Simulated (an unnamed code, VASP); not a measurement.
## SiC (Moissanite): VASP beside the unnamed code

Wanted: the spread between two codes on one cell, functional and k mesh. The cell is taken from a series of runs on this material, whose earlier steps may have relaxed, scaled, displaced or heated it; both programs get it as it stands.

Program: the unnamed code. Level of theory: plane waves, with VASP 6.6.1 beside it; PBEsol. Results are calculated unless marked as measured.

### Step 1. Starting point

Symmetry: P6_3mc, No. 186, hexagonal system. The conventional cell has a = 3.076 Å, b = 3.076 Å, c = 5.048 Å, α = 90.00°, β = 90.00°, γ = 120.00°. Nearest to Si lie 4 C at 1.88 to 1.90 Å. Nearest to C lie 4 Si at 1.88 to 1.90 Å. Farther neighbours are not listed.

### Step 2. VASP: single point, PBEsol

With cell and atoms fixed, the geometry can't cause a difference; cores, projectors, grids and the points listed under the comparison can.

Lines of VASP's logs that name or quote its potential files are left out.

INCAR reads:

```
SYSTEM = SiC
PREC = Accurate
ENCUT = 520
EDIFF = 1E-06
NELM = 120
ISMEAR = 0
SIGMA = 0.01
LREAL = .FALSE.
ALGO = Normal
GGA = PS
NBANDS = 14
LORBIT = 11
LWAVE = .FALSE.
LCHARG = .FALSE.
ISIF = 2
LASPH = .TRUE.
GGA_COMPAT = .FALSE.
EFERMI = MIDGAP
```

POSCAR reads:

```
SiC
1.0
    3.0760000000      0.0000000000      0.0000000000
   -1.5380000000      2.6638941420      0.0000000000
    0.0000000000      0.0000000000      5.0480000000
Si C
2 2
Direct
    0.6666666567      0.3333333233      0.5045951908
    0.3333333233      0.6666666567      0.0045951908
    0.6666666567      0.3333333233      0.8804048092
    0.3333333233      0.6666666567      0.3804048092
```

KPOINTS reads:

```
Automatic mesh
0
Gamma
10 10 6
0 0 0
```

PAW data sets: Si and C (PBE family, release 64).

Command:

```bash
$ mpirun -np 1 vasp_std
```

Numbers of over 12 decimals in the logs are rounded to 6 here.

Output:

```text
[banner, memory and clock lines left out]
running    1 mpi-ranks, on    1 nodes
 distrk:  each k-point on    1 cores,    1 groups
 distr:  one band on    1 cores,    1 groups

 POSCAR found type information on POSCAR SiC
 POSCAR found :  2 types and       4 ions
|                                                                             |
|               ----> ADVICE to this user running VASP <----                  |
|                                                                             |
|     You enforced a specific xc type in the INCAR file but a different       |
|     [... a line on the potential file left out ...]
|     I HOPE YOU KNOW WHAT YOU ARE DOING!                                     |
|                                                                             |

 LDA part: xc-table for (Slater+PW92), standard interpolation
 POSCAR, INCAR and KPOINTS ok, starting setup
 FFT: planning ... GRIDC
 FFT: planning ... GRID_SOFT
 FFT: planning ... GRID
 WAVECAR not read
 entering main loop
       N       E                     dE             d eps       ncg     rms          rms(c)
DAV:   1     0.268388969738E+02    0.26839E+02   -0.71774E+03  1568   0.101E+03
DAV:   2    -0.326197152030E+02   -0.59459E+02   -0.54079E+02  2194   0.172E+02
DAV:   3    -0.354064814324E+02   -0.27868E+01   -0.27730E+01  2150   0.348E+01
DAV:   4    -0.354319568031E+02   -0.25475E-01   -0.25467E-01  1832   0.402E+00
DAV:   5    -0.354322811117E+02   -0.32431E-03   -0.32426E-03  2138   0.424E-01    0.124E+01
DAV:   6    -0.319659973041E+02    0.34663E+01   -0.78901E+00  2030   0.171E+01    0.569E+00
DAV:   7    -0.318529886171E+02    0.11301E+00   -0.10075E+00  2176   0.618E+00    0.240E+00
DAV:   8    -0.318250557358E+02    0.27933E-01   -0.56212E-02  1838   0.154E+00    0.574E-01
DAV:   9    -0.318219375955E+02    0.31181E-02   -0.74851E-03  2030   0.589E-01    0.120E-01
DAV:  10    -0.318220637851E+02   -0.12619E-03   -0.55989E-04  1880   0.158E-01    0.533E-02
DAV:  11    -0.318220677603E+02   -0.39752E-05   -0.36960E-05  1958   0.486E-02    0.115E-02
DAV:  12    -0.318220680312E+02   -0.27089E-06   -0.23585E-06  1888   0.107E-02
   1 F= -.31822068E+02 E0= -.31822068E+02  d E =0.000000E+00
```

OUTCAR, selected parts (step 2):

```text
ion  position               nearest neighbor table
   1  0.667  0.333  0.505-   4 1.88   4 1.88   4 1.88   3 1.90   2 3.09   2 3.09   2 3.09   2 3.09
                             2 3.09   2 3.09
   2  0.333  0.667  0.005-   3 1.88   3 1.88   3 1.88   4 1.90   1 3.09   1 3.09   1 3.09   1 3.09
                             1 3.09   1 3.09
   3  0.667  0.333  0.880-   2 1.88   2 1.88   2 1.88   1 1.90
   4  0.333  0.667  0.380-   1 1.88   1 1.88   1 1.88   2 1.90

  LATTYP: Found a hexagonal cell.
 ALAT       =     3.0760000000
 C/A-ratio  =     1.6410923277

 Subroutine GETGRP returns: Found 12 space group operations
 (whereof  6 operations were pure point group operations)

The static configuration has the point symmetry C_3v.
 The point group associated with its full space group is C_6v.

 Found     56 irreducible k-points:

   k-points           NKPTS =     56   k-points in BZ     NKDIM =     56   number of bands    NBANDS=     14

   dimension x,y,z NGX =    24 NGY =   24 NGZ =   40
   dimension x,y,z NGXF=    48 NGYF=   48 NGZF=   80

   ENCUT  =  520.0 eV  38.22 Ry    6.18 a.u.   5.72  5.72  9.39*2*pi/ulx,y,z

   NELECT =      16.0000    total number of electrons

 k-points in reciprocal lattice and weights: Automatic mesh
   0.00000000  0.00000000  0.00000000       0.002
   0.10000000 -0.00000000  0.00000000       0.010
   0.20000000 -0.00000000  0.00000000       0.010
   0.30000000  0.00000000  0.00000000       0.010
   0.40000000 -0.00000000  0.00000000       0.010
   0.50000000  0.00000000  0.00000000       0.005
   0.10000000  0.10000000  0.00000000       0.010
   0.20000000  0.10000000  0.00000000       0.020
   0.30000000  0.10000000  0.00000000       0.020
[...]
0.40000000  0.20000000  0.50000000       0.010
   0.30000000  0.30000000  0.50000000       0.010

 average (electrostatic) potential at core
       1 -80.1147       2 -80.1147       3 -44.9321       4 -44.9321

 E-fermi :   9.3446

 k-point     1 :       0.0000    0.0000    0.0000
  band No.  band energies     occupation
    ...
      4       6.8865      2.00000
      5       6.8865      2.00000
      6       8.0955      2.00000
      7       8.2088      2.00000
      8       8.2088      2.00000
      9      12.9487      0.00000
     10      14.3598      0.00000
     11      14.8024      0.00000
     12      14.8024      0.00000
     13      15.8868      0.00000
    ...

 k-point     2 :       0.1000   -0.0000    0.0000
  band No.  band energies     occupation
    ...
      4       5.9320      2.00000
      5       6.5888      2.00000
      6       7.5615      2.00000
      7       7.9780      2.00000
      8       8.1114      2.00000
      9      13.4062      0.00000
     10      14.3569      0.00000
     11      14.9088      0.00000
     12      15.1554      0.00000
     13      16.0343      0.00000
    ...

 k-point     3 :       0.2000   -0.0000    0.0000
  band No.  band energies     occupation
    ...
      4       4.0281      2.00000
      5       5.9764      2.00000
      6       6.0905      2.00000
      7       7.5472      2.00000
      8       7.7999      2.00000
      9      12.6489      0.00000
     10      14.6685      0.00000
     11      15.2149      0.00000
     12      15.7425      0.00000
     13      15.8230      0.00000
    ...

  Total        0.0877744      0.0877744      0.0838829      0.0000000      0.0000000     -0.0000000
  in kB        3.3998191      3.3998191      3.2490887      0.0000000      0.0000000     -0.0000000
  external PRESSURE =       3.3495756 kB  Pullay stress =       0.0000000 kB

  energy-cutoff  :      520.00
  volume of cell :       41.36
      direct lattice vectors                 reciprocal lattice vectors
     3.076000000  0.000000000  0.000000000     0.325097529  0.187695146  0.000000000
    -1.538000000  2.663894142  0.000000000     0.000000000  0.375390292  0.000000000
     0.000000000  0.000000000  5.048000000     0.000000000  0.000000000  0.198098257

 POSITION                                       TOTAL-FORCE (eV/Angst)
 -----------------------------------------------------------------------------------
      1.53800      0.88796      2.54720        -0.000000      0.000000      0.000359
     -0.00000      1.77593      0.02320        -0.000000      0.000000      0.000359
      1.53800      0.88796      4.44428         0.000000      0.000000     -0.000359
     -0.00000      1.77593      1.92028        -0.000000     -0.000000     -0.000359
 -----------------------------------------------------------------------------------
    total drift:                                0.000010      0.000017     -0.000168

  FREE ENERGIE OF THE ION-ELECTRON SYSTEM (eV)
  ---------------------------------------------------
  free  energy   TOTEN  =       -31.8220680312 eV

  energy  without entropy=      -31.8220680312  energy(sigma->0) =      -31.82206803

 total charge
# of ion       s       p       d       tot
------------------------------------------
    1        0.710   0.969   0.000   1.678
    2        0.710   0.969   0.000   1.678
    3        0.833   1.702   0.000   2.535
    4        0.833   1.702   0.000   2.535
--------------------------------------------------
tot          3.085   5.341   0.000   8.426

[... 3 further parts left out ...]
```

The run ends at a pressure of 0.33 GPa, with forces up to 3.6e-4 eV/Å.

### Step 3. The unnamed code: single point, PBEsol

The unnamed code runs on its PAW soft_1 files.

The same cell, functional and mesh now go to the unnamed code, which takes its cutoff from its data sets.

input.yaml reads:

```yaml
crystal:
  lattice:
    - [3.076, 0.0, 0.0]
    - [-1.538, 2.663894142, 0.0]
    - [0.0, 0.0, 5.048]
  atoms:
    - { symbol: Si, position: [0.66666667, 0.33333333, 0.5045951908] }
    - { symbol: Si, position: [0.33333333, 0.66666667, 0.0045951908] }
    - { symbol: C, position: [0.66666667, 0.33333333, 0.8804048092] }
    - { symbol: C, position: [0.33333333, 0.66666667, 0.3804048092] }
kpoints:
  mp_grid: { grid: [10, 10, 6] }
scf:
  occupations: { method: fixed }
hamiltonian:
  xc: pbesol
  pseudopotentials:
    kind: paw
    frozen_core: stored
    paw: { folder: soft_1 }
    xc_functional: pbe
output:
  forces: false
  stress: false
  efg: {}
```

Command:

```bash
$ dft run input.yaml --threads 4 --pin off --max-ram 8192MiB --backend cpu --events-out ev --progress --plain --runs-dir out
```

Output:

```text
Engine: dft, aarch64-unknown-linux-gnu
Pseudopotentials: kind: paw
Pseudopotential: Si, paw, valence charge 4, recommended cutoff 420 eV (normal), soft_1/Si.paw
Pseudopotential: C, paw, valence charge 4, recommended cutoff 420 eV (normal), soft_1/C.paw
Functional definition: PBEsol
  exchange = pbesol_x
  correlation = pbesol_c
Crystal: 4 atoms, lattice volume = 41.364 Å³
Basis set: ecut = 420 eV, 785 PW (Γ)
Bands: 12, of which v1, the nominal top of the filled ones, is band 8 counted from 1 (7 counted from 0)
Symmetry: 12 space group operations
Space group: P63mc (ITA 186), of the structure as read, at distance tolerance 3.5e-5 Å
k-points: 56 of 600 (time reversal used)
Non-local potential: Si, projectors of the file, l = 0: 2, l = 1: 2, l = 2: 1
Non-local potential: C, projectors of the file, l = 0: 2, l = 1: 2, l = 2: 1
PAW form: soft (Blöchl's): semilocal exchange-correlation on the pseudo side does not see the compensation charge
PAW frozen core: Si, as the file was generated: the input asks for it (`frozen_core: stored`)
PAW frozen core: C, as the file was generated: the input asks for it (`frozen_core: stored`)
PAW one-centre angular grid: Si, 110 points (default); XC on 64 Gauss nodes
PAW one-centre angular grid: C, 110 points (default); XC on 64 Gauss nodes
Initial density: superposition of atomic densities (chi_scale 0.1, normalization cell, long waves kept (reshape's long-wave potential 0.00 eV rms))
Initial wavefunctions: pseudopotential atomic-orbital guess
Functional: x = pbesol(κ = 0.804, μ = 0.123457), c = pbesol(β = 0.046)
SCF iter   1: F=—  HF=-1740.286438 eV  |F-HF|=—  |Δ(HF+E_count)|=         —  Δρ=1.34e-1  dr2=9.00e0  ethr=3.10e-3  ⟨swp⟩=4.2  Hψ=3917  notcnv=0  defer=97
preconditioner: auto → none  [insulator: Δε(μ)=4.345 eV  Ē_g=12.714 eV  n_scr=2 (ndim 8)  ℏωp=23.1 eV  f_vac=0.000  ε∞_Penn≈4.3]
SCF iter   2: F=—  HF=-1737.570884 eV  |F-HF|=—  |Δ(HF+E_count)|=    2.72e0  Δρ=4.75e-2  dr2=5.69e-1  ethr=3.10e-3  ⟨swp⟩=3.8  Hψ=2061  notcnv=0  defer=99
SCF iter   3: F=—  HF=-1737.418827 eV  |F-HF|=—  |Δ(HF+E_count)|=   1.52e-1  Δρ=1.87e-2  dr2=7.45e-2  ethr=3.10e-3  ⟨swp⟩=2.4  Hψ=1371  notcnv=0  defer=107
SCF iter   4: F=—  HF=-1737.406911 eV  |F-HF|=—  |Δ(HF+E_count)|=   1.19e-2  Δρ=1.47e-3  dr2=5.16e-4  ethr=4.66e-4  ⟨swp⟩=2.0  Hψ=785  notcnv=0  defer=108
SCF iter   5: F=—  HF=-1737.407080 eV  |F-HF|=—  |Δ(HF+E_count)|=   1.69e-4  Δρ=1.97e-4  dr2=5.81e-6  ethr=3.22e-6  ⟨swp⟩=2.5  Hψ=1170  notcnv=0  defer=110
SCF iter   6: F=—  HF=-1737.407083 eV  |F-HF|=—  |Δ(HF+E_count)|=   2.53e-6  Δρ=6.19e-5  dr2=8.52e-7  ethr=3.63e-8  ⟨swp⟩=2.0  Hψ=1118  notcnv=0  defer=21
SCF iter   7: F=-1737.407082 eV  HF=-1737.407082 eV  |F-HF|=1.64e-8  |Δ(HF+E_count)|=   2.61e-7  Δρ=1.39e-5  dr2=3.78e-8  ethr=6.25e-10  ⟨swp⟩=1.1  Hψ=2004  notcnv=0
SCF 1 converged in 7 iterations: F = -1737.407082 eV  dr2 = 3.78e-8
  greatest PAW one-centre occupation: 0.645 electrons in one spin orbital (limit 2), on the C atom at site 3 (counted from 0), in its partial waves of l = 0
SCF converged after 7 iterations
Free energy (F): -1737.407082 eV
Harris-Foulkes:  -1737.407082 eV  (|F-HF|=1.64e-8)
Internal energy: -1737.407082 eV  (E = F + TS)
E sigma→0 (E₀):  -1737.407082 eV
Fermi energy:    9.576872 eV
--- Per-component energies (eV) ---
  E_band       = 56.355038
  E_kinetic    = 265.934861
  E_local      = -190.623321  (includes V_loc(G=0)·N_el)
  E_nonlocal   = 90.015888
  E_hartree    = 63.502620
  E_xc         = -209.647300
  E_vxc        = -217.069897  (∫ρ·V_xc dr)
  E_paw        = -1187.755581  (= ΣΔE_a)
  E_vpaw       = -18.908164  (= ΣTr[D̂ρ^β])
  E_aug_tail   = 0.000106  (compensation charges beyond the density's cutoff)
  E_ewald      = -568.834354
  E_smearing   = -0.000000  (= −TS)
  E_closure    = 0.000000  (closes the sum)
  Σ components = -1737.407082   (vs F -1737.407082, Δ=0.00e0)
--- PAW observables at the nuclei: V_zz in 10²¹ V/m², potentials from the cell's mean, atoms counted from 1 ---
  atom   1  Si V_zz =    +0.269533   η = 0.0000   by run symmetry: allowed
            electrostatic potential = -1362.003273 V   contact ρ = none
  atom   2  Si V_zz =    +0.269533   η = 0.0000   by run symmetry: allowed
            electrostatic potential = -1362.003273 V   contact ρ = none
  atom   3  C  V_zz =    +0.203037   η = 0.0000   by run symmetry: allowed
            electrostatic potential = -418.393765 V   contact ρ = none
  atom   4  C  V_zz =    +0.203037   η = 0.0000   by run symmetry: allowed
            electrostatic potential = -418.393765 V   contact ρ = none
```

The job ended after 1.4 s (4 threads of Arm Neoverse V1, shared host; peak memory 0.3 GiB).

### Step 4. Comparison

Known differences besides the potentials themselves: fixed occupations in the unnamed code, narrow Gaussian smearing in VASP; the cutoff is 420 eV in the unnamed code and 520 eV in VASP. Total energies have different zeros and are not compared.

The two programs side by side:

```tsv
quantity	unnamed code	VASP	difference
gap on the k mesh (eV)	2.281	2.272	+0.010
```

A gap on the mesh is an upper bound, since the band edges may lie between its points.

### Step 5. Results

| Quantity | Value |
| --- | --- |
| difference in gap on the k mesh (single point, PBEsol) | 0.0096 eV |

What this shows: The difference in gap on the k mesh is 0.0096 eV (single point, PBEsol), within the 0.08 eV picked in this series as the mark of a large difference. How closely two codes agree says nothing of how well the functional describes the real material.

[Lines on the potential files, build, host, timing and source positions are cut from VASP's logs without a mark.]

[Logs are printed without paths, hosts, clocks, repeated set-up lines and the standing remarks that a program may print on its own settings, such as how far it seeks lower states.]

[Hosts, paths, dates, database ids (printed as entryN), source tags and the programs' standing remarks are cut or masked in the printed files.]

[VASP runs that did not converge can be left out without a line of their own.]
